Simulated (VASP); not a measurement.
# WSeS in VASP: further runs

The runs below take WSeS through single point, with PBE+D3(BJ).

Everything below comes from runs of VASP 6.6.1. Logs are shortened: lines on timing, memory, paths and dates and some standing lists are left out, and cuts for length are marked.

### Step 1. The cell of the first run

The cell holds a slab with vacuum, 6 atoms: a = 3.222 Å, b = 3.222 Å, c = 24.021 Å, α = 90.00°, β = 90.00°, γ = 120.00°.

### Step 2. Single point, PBE+D3(BJ) (layers slid over each other, then relaxed in part)

The input, INCAR:

```
SYSTEM = WSeS
  PREC = Accurate
  ENCUT = 400
  EDIFF = 1E-6
  ISMEAR = 0
  SIGMA = 0.05
  LREAL = .False.
  LASPH = .True.
  NELM = 120
  ALGO = Normal
  ISIF = 2
  LWAVE = .False.
  LCHARG = .False.
  LDIPOL = .True.
  IDIPOL = 3
  DIPOL = 0.5 0.5 0.388
  GGA = PE
  IVDW = 12
  NBANDS = 35
  GGA_COMPAT = .False.
  NELMDL = -8
```

The input, KPOINTS:

```
regular mesh
0
Gamma
  9 9 1
  0 0 0
```

The input, POSCAR:

```
WSeS
1.0
    3.2216032673      0.0000000000      0.0000000000
   -1.6108016337      2.7899902704      0.0000000000
    0.0000000000      0.0000000000     24.0207153933
Se W S
2 2 2
Direct
    0.6666666667      0.3333333334      0.1873383006
    0.6666666667      0.8333333334      0.4514340685
    0.3333333333      0.6666666666      0.2588525885
    0.3333333333      1.1666666666      0.5228626303
    0.6666666667      0.3333333334      0.3229377124
    0.6666666667      0.8333333334      0.5870688249
```

Potentials or basis: VASP PAW PBE potentials, release 64 (Se, W_sv, S).

Launch:

```bash
$ cat potpaw_PBE.64/Se/POTCAR potpaw_PBE.64/W_sv/POTCAR potpaw_PBE.64/S/POTCAR > POTCAR
$ mpirun -np 1 vasp_std > vasp.out
```

OUTCAR:

```text
SYSTEM = WSeS
   PREC = Accurate
   ENCUT = 400
   EDIFF = 1E-6
   ISMEAR = 0
   LREAL = .False.
   LASPH = .True.
   NELM = 120
   ISIF = 2
   GGA = PE
   IVDW = 12
   NELMDL = -8
 IVDW          = 12

 ion  position               nearest neighbor table
   1  0.667  0.333  0.187-   3 2.53   3 2.53   3 2.53
   2  0.667  0.833  0.451-   4 2.53   4 2.53   4 2.53
   3  0.333  0.667  0.259-   5 2.41   5 2.41   5 2.41   1 2.53   1 2.53   1 2.53
   4  0.333  0.167  0.523-   6 2.42   6 2.42   6 2.42   2 2.53   2 2.53   2 2.53
   5  0.667  0.333  0.323-   3 2.41   3 2.41   3 2.41
   6  0.667  0.833  0.587-   4 2.42   4 2.42   4 2.42

  LATTYP: Found a hexagonal cell.
 ALAT       =     3.2216032673
 C/A-ratio  =     7.4561370226

  Lattice vectors:

 A1 = (   3.2216032673,   0.0000000000,   0.0000000000)
 A2 = (  -1.6108016337,   2.7899902704,   0.0000000000)
 A3 = (   0.0000000000,   0.0000000000,  24.0207153933)

Analysis of symmetry for initial positions (statically):
=====================================================================
 Subroutine PRICEL returns:
 Original cell was already a primitive cell.

 Routine SETGRP: Setting up the symmetry group for a
 hexagonal supercell.

 Subroutine GETGRP returns: Found  2 space group operations
 (whereof  2 operations were pure point group operations)
 out of a pool of 24 trial point group operations.

The static configuration has the point symmetry C_1h.

Analysis of symmetry for dynamics (positions and initial velocities):
=====================================================================
 Subroutine PRICEL returns:
 Original cell was already a primitive cell.

 Routine SETGRP: Setting up the symmetry group for a
 hexagonal supercell.

 Subroutine GETGRP returns: Found  2 space group operations
 (whereof  2 operations were pure point group operations)
 out of a pool of 24 trial point group operations.

The dynamic configuration has the point symmetry C_1h.

 Subroutine INISYM returns: Found  2 space group operations
 (whereof  2 operations are pure point group operations),
 and found     1 'primitive' translations

----------------------------------------------------------------------------------------

                                     Primitive cell

  volume of cell :     215.9040

  direct lattice vectors                    reciprocal lattice vectors
     3.221603267  0.000000000  0.000000000     0.310404453  0.179212095  0.000000000
    -1.610801634  2.789990270  0.000000000     0.000000000  0.358424189  0.000000000
     0.000000000  0.000000000 24.020715393     0.000000000  0.000000000  0.041630733

  length of vectors
     3.221603267  3.221603267 24.020715393     0.358424189  0.358424189  0.041630733

  position of ions in fractional coordinates (direct lattice)
     0.666666667  0.333333333  0.187338301
     0.666666667  0.833333333  0.451434068
     0.333333333  0.666666667  0.258852588
     0.333333333  0.166666667  0.522862630
     0.666666667  0.333333333  0.322937712
     0.666666667  0.833333333  0.587068825

  ion indices of the primitive-cell ions
   primitive index   ion index
                 1           1
                 2           2
                 3           3
                 4           4
                 5           5
                 6           6

----------------------------------------------------------------------------------------

 KPOINTS: regular mesh

Automatic generation of k-mesh.
 Grid dimensions read from file:
 generate k-points for:    9    9    1

 Generating k-lattice:

  Cartesian coordinates                     Fractional coordinates (reciprocal lattice)
     0.034489384  0.019912455  0.000000000     0.111111111 -0.000000000  0.000000000
     0.000000000  0.039824910  0.000000000     0.000000000  0.111111111  0.000000000
     0.000000000  0.000000000  0.041630733     0.000000000  0.000000000  1.000000000

  Length of vectors
     0.039824910  0.039824910  0.041630733

  Shift w.r.t. Gamma in fractional coordinates (k-lattice)
     0.000000000  0.000000000  0.000000000

 Subroutine IBZKPT returns following result:
 ===========================================

 Found     25 irreducible k-points:

 Following reciprocal coordinates:
            Coordinates               Weight
  0.000000  0.000000  0.000000      1.000000
  0.111111  0.000000  0.000000      2.000000
  0.000000  0.111111  0.000000      4.000000
  0.222222  0.000000  0.000000      2.000000
  0.000000  0.222222  0.000000      4.000000
  0.333333  0.000000  0.000000      2.000000
[... 16 lines left out ...]
 -0.222222 -0.444444  0.000000      4.000000
  0.444444  0.333333  0.000000      4.000000
   k-points           NKPTS =     25   k-points in BZ     NKDIM =     25   number of bands    NBANDS=     35
   number of dos      NEDOS =    301   number of ions     NIONS =      6
   total plane-waves  NPLWV =  92160
   dimension x,y,z NGX =    24 NGY =   24 NGZ =  160
   dimension x,y,z NGXF=    48 NGYF=   48 NGZF=  320
   ions per type =               2   2   2
   NGX,Y,Z   is equivalent  to a cutoff of  12.38, 12.38, 11.07 a.u.
   NGXF,Y,Z  is equivalent  to a cutoff of  24.77, 24.77, 22.15 a.u.
 SYSTEM =  WSeS
   PREC   = accura    normal or accurate (medium, high low for compatibility)
   ISTART =      0    job   : 0-new  1-cont  2-samecut
   ICHARG =      2    charge: 1-file 2-atom 10-const
   ISPIN  =      1    spin polarized calculation?
   LNONCOLLINEAR =      F non collinear calculations
   LSORBIT =      F    spin-orbit coupling
   LASPH  =      T    aspherical Exc in radial PAW
   ENCUT  =  400.0 eV  29.40 Ry    5.42 a.u.   5.25  5.25 39.17*2*pi/ulx,y,z
   NELM   =    120;   NELMIN=  2; NELMDL= -8     # of ELM steps
   EDIFF  = 0.1E-05   stopping-criterion for ELM
   LREAL  =      F    real-space projection
   EDIFFG = 0.1E-04   stopping-criterion for IOM
   NSW    =      0    number of steps for IOM
   IBRION =     -1    ionic relax: 0-MD 1-quasi-New 2-CG
   NFREE  =      0    steps in history (QN), initial steepest desc. (CG)
   ISIF   =      2    stress and relaxation
   ISYM   =      2    0-nonsym 1-usesym 2-fastsym
   POTIM  = 0.5000    time-step for ionic-motion
   TEBEG  =    0.0;   TEEND  =   0.0 temperature during run
   PSTRESS=    0.0 pullay stress
   NELECT =      52.0000    total number of electrons
   NUPDOWN=      -1.0000    fix difference up-down
   EMIN   =  10.00;   EMAX   =-10.00  energy-range for DOS
   EFERMI =   0.00;   METHOD = LEGACY
   ISMEAR =     0;   SIGMA  =   0.05  broadening in eV -4-tet -1-fermi 0-gaus
   EFERMI_NEDOS =   21; number of points for ismear=-14 and -15
   IALGO  =     38    algorithm
   IMIX   =      4    mixing-type and parameters
     AMIX     =   0.40;   BMIX     =  1.00
     AMIX_MAG =   1.60;   BMIX_MAG =  1.00
  volume/ion in A,a.u.               =      35.98       242.83
  Fermi-wavevector in a.u.,A,eV,Ry     =   1.018566  1.924810 14.115719  1.037476
  Thomas-Fermi vector in A             =   2.152030
   LORBIT       =      0    0 simple, 1 ext, 2 COOP (PROOUT), +10 PAW based schemes
   GGA     = PE    functional components
   LHFCALC =     F    Hartree Fock is set to
   AEXX    =    0.0000 exact exchange contribution
   IVDW    =    12    specifies the selected vdW correction
   LEPSILON=     F    determine dielectric tensor
   LRPA    =     F    only Hartree local field effects (RPA)
 non-spin polarized calculation
 Gauss-broadening in eV      SIGMA  =   0.05
  energy-cutoff  :      400.00
  volume of cell :      215.90
 maximum number of plane-waves:      3945
 NGX is ok and might be reduce to    24
   NGX = 11   NGY = 11   NGZ = 79

 dipolmoment           0.000000      0.000000     -0.000027 electrons x Angstroem

 number of electron      52.0000008 magnetization

 dipolmoment           0.000000      0.000000      0.066035 electrons x Angstroem

 Free energy of the ion-electron system (eV)
  ---------------------------------------------------
  ext. energy  EPLUGINS =         0.00000000
  ---------------------------------------------------
  free energy    TOTEN  =       -45.14747644 eV

  energy without entropy =      -45.14747644  energy(sigma->0) =      -45.14747644

 E-fermi :   1.4362     XC(G=0):  -6.1597

 val. band max:        1.1967483583   @ k =   0.0000   0.0000   0.0000
 cond. band min:       2.3036972352   @ k =   0.3333   0.3333   0.0000
 fundamental gap:      1.1069488769
 Fermi energy:         1.4361605026

 k-point     1 :       0.0000    0.0000    0.0000
  band No.  band energies     occupation
      1     -73.4881      2.00000
      2     -72.8648      2.00000
      3     -37.7416      2.00000
      4     -37.5827      2.00000
      5     -37.5824      2.00000
      6     -37.1163      2.00000
[... 27 lines left out ...]
     34       4.3544      0.00000
     35       4.9581      0.00000

 k-point     2 :       0.1111    0.0000    0.0000
  band No.  band energies     occupation
      1     -73.4864      2.00000
      2     -72.8631      2.00000
      3     -37.7353      2.00000
      4     -37.6171      2.00000
      5     -37.5908      2.00000
      6     -37.1099      2.00000
[... 27 lines left out ...]
     34       4.4846      0.00000
     35       5.3225      0.00000

 k-point     3 :       0.0000    0.1111    0.0000
  band No.  band energies     occupation
      1     -73.4864      2.00000
      2     -72.8631      2.00000
      3     -37.7353      2.00000
      4     -37.6173      2.00000
      5     -37.5906      2.00000
      6     -37.1099      2.00000
[... 27 lines left out ...]
     34       4.4744      0.00000
     35       5.3229      0.00000
[... 723 lines left out ...]
 k-point    23 :      -0.2222   -0.4444    0.0000
  band No.  band energies     occupation
      1     -73.4732      2.00000
      2     -72.8499      2.00000
      3     -37.8291      2.00000
      4     -37.7193      2.00000
      5     -37.6833      2.00000
      6     -37.2058      2.00000
[... 27 lines left out ...]
     34       5.9686      0.00000
     35       6.6406      0.00000

 k-point    24 :       0.4444    0.3333    0.0000
  band No.  band energies     occupation
      1     -73.4732      2.00000
      2     -72.8499      2.00000
      3     -37.8290      2.00000
      4     -37.7194      2.00000
      5     -37.6833      2.00000
      6     -37.2056      2.00000
[... 27 lines left out ...]
     34       5.9889      0.00000
     35       6.6265      0.00000

 [... further k-points ...]

------------------------ aborting loop because EDIFF is reached ----------------------------------------

 vacuum level on the upper side and lower side of the slab       (xc-potential included)         0.488        -0.779

 Edisp (eV)   -2.29919

 E8    (eV) :    -1.0289

  FORCE on cell =-STRESS in cart. coord.  units (eV):
  Direction    XX          YY          ZZ          XY          YZ          ZX
  --------------------------------------------------------------------------------------
  -------------------------------------------------------------------------------------
  Total      -0.09705     0.05209     0.12020    -0.12916     0.01610     0.02788
  in kB      -0.72022     0.38654     0.89196    -0.95849     0.11945     0.20689
  external pressure =        0.19 kB  Pullay stress =        0.00 kB

 VOLUME and BASIS-vectors are now :
 -----------------------------------------------------------------------------
  energy-cutoff  :      400.00
  volume of cell :      215.90
      direct lattice vectors                 reciprocal lattice vectors
     3.221603267  0.000000000  0.000000000     0.310404453  0.179212095  0.000000000
    -1.610801634  2.789990270  0.000000000     0.000000000  0.358424189  0.000000000
     0.000000000  0.000000000 24.020715393     0.000000000  0.000000000  0.041630733

 POSITION                                       TOTAL-FORCE (eV/Angst)
 -----------------------------------------------------------------------------------
      1.61080      0.93000      4.50000        -0.004141     -0.002391     -0.048255
      0.80540      2.32499     10.84377         0.004746      0.002740     -0.046642
     -0.00000      1.85999      6.21782        -0.002064     -0.001191      0.040582
      0.80540      0.46500     12.55953         0.004587      0.002648      0.041562
      1.61080      0.93000      7.75719         0.000840      0.000485      0.005179
      0.80540      2.32499     14.10181        -0.003968     -0.002291      0.007575
 -----------------------------------------------------------------------------------
    total drift:                               -0.000091     -0.000053      0.000034

  FREE ENERGIE OF THE ION-ELECTRON SYSTEM (eV)
  ---------------------------------------------------
  free  energy   TOTEN  =       -47.4466627927 eV

  energy  without entropy=      -47.4466627927  energy(sigma->0) =      -47.44666279

 vacuum level on the upper side and lower side of the slab         6.821         5.518
```

Wall time 7.6 min (1 thread of Intel Xeon 8259CL, shared host); peak memory 0.37 GiB.

What came out:

```
Free energy                : -47.4467 eV
Largest force              : 0.048 eV/Å
Band gap on the k mesh     : 1.11 eV (least direct gap 1.18 eV)
Dispersion energy per atom : -0.383 eV
```

Forces on the atoms (eV/Å):
```
Se  -0.004 -0.002 -0.048
Se   0.005  0.003 -0.047
W   -0.002 -0.001  0.041
W    0.005  0.003  0.042
S    0.001  0.000  0.005
S   -0.004 -0.002  0.008
```

Levels at points of the mesh, in eV from the valence-band top:
```csv
k point,band 22,band 23,band 24,band 25,band 26,band 27,band 28,band 29,band 30,band 31
"(0.00, 0.00, 0.00)",-1.92,-1.30,-1.30,-0.68,0.00,2.24,2.25,2.52,2.52,2.89
```

Caveat: the cell differs from its parent crystal (layers slid over each other, then relaxed in part); spin-orbit coupling is left out, which moves the levels of the heavy elements.

[end of part 1 of 2]
